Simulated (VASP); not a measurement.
# A VASP study of MnSb (PBE + U): structure first, properties next, part 3 of 3

Aim: relax MnSb, then compute properties on the relaxed cell. The start is a cell from a database of measured crystal structures.

VASP 6.6.1, plane waves and PAW; the level of theory is named at each step.

Still holding for the runs below: The magnetic order is the lowest of the few collinear ones that converged above; longer or canted patterns were not tried. A U on the itinerant d states of such a compound is hard to justify; it moves the bands at the Fermi level and favours large moments.

So far, pressure (GPa): step 2 (magnetic order: ferromagnetic) 7.32; step 14 (volume scan with PBE + U, volume scale 0.96) 2.41; step 15 (volume scan with PBE + U, volume scale 0.98) 1.18; step 17 (volume scan with PBE + U, volume scale 1.02) -1.03; step 18 (volume scan with PBE + U, volume scale 1.04) -1.97.

The database entry behind the starting cell differs from later determinations by our own check (a about 0.5 % long), so it need not match the best structure at ambient conditions.

**19. Volume scan with PBE + U, volume scale 1.06**

A prediction first. A parabola through the 6 pressures of evenly scaled cells so far, P = 0.03 -54.6 t +93 t² GPa with t = ln(V/V₁) and V₁ the volume at scale 1, gives -2.84 GPa at t = +0.0583.

The input, INCAR:

```
SYSTEM = MnSb
PREC = Accurate
ENCUT = 400
EDIFF = 1E-06
NELM = 100
ISMEAR = 0
SIGMA = 0.05
LREAL = .FALSE.
ALGO = Normal
GGA = PE
NBANDS = 31
ISPIN = 2
MAGMOM = 4.328 4.328 -0.205 -0.205
LDAU = .TRUE.
LDAUTYPE = 2
LDAUL = 2 -1
LDAUU = 4 0
LDAUJ = 0 0
LDAUPRINT = 1
LASPH = .TRUE.
LMAXMIX = 4
LORBIT = 11
LWAVE = .FALSE.
LCHARG = .FALSE.
KPAR = 8
ISIF = 2
```

The input, POSCAR:

```
MnSb
1.0
    4.3578508972      0.0000000000      0.0000000000
   -2.1789254485      3.7740095828      0.0000000000
    0.0000000000      0.0000000000      6.1968012741
Mn Sb
2 2
Direct
    0.0000000000      0.0000000000      0.0000000000
    0.0000000000      0.0000000000      0.5000000000
    0.3333333333      0.6666666667      0.2500000000
    0.6666666667      0.3333333333      0.7500000000
```

The input, KPOINTS:

```
Automatic mesh
0
Gamma
6 6 4
0 0 0
```

Potentials, in the order of the species: Mn_pv and Sb (PBE family, release 64).

On the command line:

```bash
$ mpirun -np 8 vasp_std
```

Elapsed: 15 s, on 8 MPI ranks of Intel Xeon 6975P-C (Granite Rapids), shared host; peak memory 2 GiB; 1.8 min of CPU time.

The pressure falls from -1.97 to -2.82 GPa. The parabola predicted -2.84 GPa, -0.02 GPa off.

**20. Side by side**

Times are for 8 MPI ranks of Intel Xeon 6975P-C (Granite Rapids), shared host. Results by setting:

```
no.  volume scale  energy above the lowest point (meV/atom)  pressure (GPa)  time  memory (GiB)
  1          0.94                                     20.47           3.756  19 s           1.9
  2          0.96                                        10           2.405  18 s           1.9
  3          0.98                                      3.19           1.178  14 s           2.0
  4             1                                         0         0.01924  15 s           2.0
  5          1.02                                      0.39          -1.027  19 s           2.0
  6          1.04                                      3.61          -1.968  14 s           2.0
  7          1.06                                      9.58          -2.818  15 s             2
```

**21. Fit for PBE + U**

This step: Birch-Murnaghan fit, PBE, DFT+U (Mn d 4 eV); plane waves and PAW (VASP 6.6.1).

This step runs nothing: it gathers the runs above.

Numbers from this step:

| Property | Result |
| --- | --- |
| pressure derivative of the bulk modulus | 3.221 |
| r.m.s. error of the fit | 6.57e-5 eV/atom |
| minimum inside the sampled range | yes |
| bulk modulus | 53.55 GPa |
| equilibrium volume of the fit | 24.24 Å³/atom |

Table of energy above the fitted minimum by volume:

```
volume (Å³/atom)  energy above the fitted minimum (eV/atom)
           22.59                                     0.0207
           23.08                                     0.0102
           23.56                                    0.00338
           24.04                                     1.9e-4
           24.52                                     5.7e-4
           25.00                                    0.00379
           25.48                                    0.00977
```

The fitted volume lies +0.86 % from the relaxed one. At a finite cutoff and mesh the minimum of the energy and the zero of the stress don't quite coincide, and the relaxation stops at a threshold.

**22. Independent-particle dielectric function (PBE + U)**

This step: PBE, DFT+U (Mn d 4 eV), spin-polarised from a ferromagnetic start; plane waves and PAW (Mn_pv, Sb) (VASP 6.6.1).

LOPTICS sums transitions from filled to empty bands. The mesh is finer than in the run before. NBANDS is raised for it.

Changes to INCAR since step 19:

```diff
@@ -10,3 +10,3 @@
 GGA = PE
-NBANDS = 31
+NBANDS = 50
 ISPIN = 2
@@ -25,2 +25,4 @@
 KPAR = 8
-ISIF = 2
+LOPTICS = .TRUE.
+NEDOS = 1500
+CSHIFT = 0.1
```

The input, POSCAR:

```
MnSb
1.0
    4.2740251999      0.0000000000      0.0000000000
   -2.1370125999      3.7014143995      0.0000000000
    0.0000000000      0.0000000000      6.0776023387
Mn Sb
2 2
Direct
    0.0000000000      0.0000000000      0.0000000000
    0.0000000000      0.0000000000      0.5000000000
    0.3333333333      0.6666666667      0.2500000000
    0.6666666667      0.3333333333      0.7500000000
```

The input, KPOINTS:

```
Automatic mesh
0
Gamma
9 9 6
0 0 0
```

On the command line:

```bash
$ mpirun -np 8 vasp_std
```

Elapsed: 44 s, on 8 MPI ranks; peak memory 5.1 GiB; 5.7 min of CPU time.

These are independent-particle spectra without excitons or local fields, and fine structure depends on the mesh and on CSHIFT. The intraband (Drude) part is not in this spectrum.

Numbers from this step:

* bands: 50
* irreducible k-points: 48
* free energy (TOTEN): -22.47 eV
* energy at zero smearing: -22.47 eV
* Fermi energy: 6.598 eV
* pressure: 0.02261 GPa
* moment of the cell, from the last line of the log: 8.212 μB

Spin moment in the PAW sphere by atom:

```
atom  spin moment in the PAW sphere (μB)
 Mn1                                4.32
 Mn2                                4.32
 Sb3                               -0.21
 Sb4                               -0.21
```

The imaginary dielectric function has structure finer than the step of the table below, so its rows give means over 1 eV, whole bins alone (the curve runs from 0 to 25.0 eV). Peaks (eV: height): xx 0.2: 219; zz 0.7: 41.2, 1.3: 19.0, 2.5: 14.8.

Imaginary dielectric function against photon energy; means over each step:

```
photon energy (eV)      xx      zz
                 1    28.9    24.3
                 2    13.0    13.0
                 3    12.0    11.5
                 4    9.57    8.68
                 5    8.49    7.50
                 6    4.88    4.13
                 7    3.47    2.98
                 8    2.43    2.73
                 9    1.74    1.79
                10    1.24    1.37
                11   0.939    1.16
                12   0.717   0.811
                13   0.527   0.548
                14   0.413   0.463
                15   0.339   0.374
                16   0.330   0.337
                17   0.284   0.266
                18   0.244   0.229
                19   0.210   0.197
                20   0.185   0.183
                21   0.154   0.139
                22   0.127   0.118
                23   0.106  0.0905
                24  0.0696  0.0631
```

Real dielectric function against photon energy:

```
photon energy (eV)       xx      zz
                 0      276    39.2
                 1    -11.9    1.20
                 2     6.27    7.13
                 3     2.29    1.95
                 4    0.738   0.936
                 5    -5.08   -3.75
                 6    -2.70   -2.47
                 7    -1.92   -1.05
                 8    -2.14   -1.52
                 9    -1.57   -1.24
                10    -1.13  -0.749
                11   -0.894  -0.822
                12   -0.586  -0.649
                13   -0.362  -0.275
                14   -0.191  -0.127
                15  -0.0162  0.0409
                16    0.130   0.174
                17    0.189   0.206
                18    0.248   0.289
                19    0.326   0.343
                20    0.390   0.425
                21    0.423   0.472
                22    0.457   0.500
                23    0.491   0.527
                24    0.527   0.548
```

**23. What came out**

* relaxed volume: 24.04 Å³/atom
* relaxed conventional cell a, b, c: 4.274, 4.274, 6.078 Å; angles 90.0, 90.0, 120.0°
* space group after relaxing, within 0.02 Å: P6_3/mmc (No. 194)
* moment of the cell (9×9×6 mesh): 8.14 μB
* largest site moment (9×9×6 mesh): 4.31 μB on Mn1
* band gap: none, a metal
* DOS at the Fermi level: 1.18 states/eV/cell
* bulk modulus from the fit: 53.5 GPa
* volume from the fit: 24.2 Å³/atom

What this shows: With PBE + U, MnSb relaxes to 24.04 Å³/atom in space group P6_3/mmc, comes out as a metal, keeps moments of up to 4.31 μB (9×9×6 mesh) and has a bulk modulus of 53.5 GPa at fixed shape and positions, an upper bound. Against the listed cell the volume lies +11.5 % (a +3.0 %, c +5.1 %). Bands along the symmetry lines (PBE + U), spin up: Of the bands kept, 5 cross the Fermi level on this path. Bands along the symmetry lines (PBE + U), spin down: Of the bands kept, 3 cross the Fermi level on this path. Spin-orbit coupling is left out, and with elements this heavy it would split and shift bands near the Fermi level. The k-sampling is coarse for a metal, so the Fermi level, moments, pressures and the shape of the cell carry errors. Only a few collinear orders were tried, on the cell as listed. In such a metal, moments, volume and the states at the Fermi level hinge on the chosen U. No search among competing phases was made, and a listed structure need not be the one stable at ambient conditions. All values are for a static lattice at zero temperature.

[Lines on the potential files, build, host, timing and source positions are cut from VASP's logs without a mark.]

[Logs are printed without paths, hosts, clocks, repeated set-up lines and the standing remarks that a program may print on its own settings, such as how far it seeks lower states.]

[Hosts, paths, dates, database ids (printed as entryN), source tags and the programs' standing remarks are cut or masked in the printed files.]

[A measured line is paired with the nearest computed mode of its activity, which favours agreement.]

[In band tables of VASP the shares of atoms and orbitals are scaled to a sum of 1 inside the atoms' spheres.]
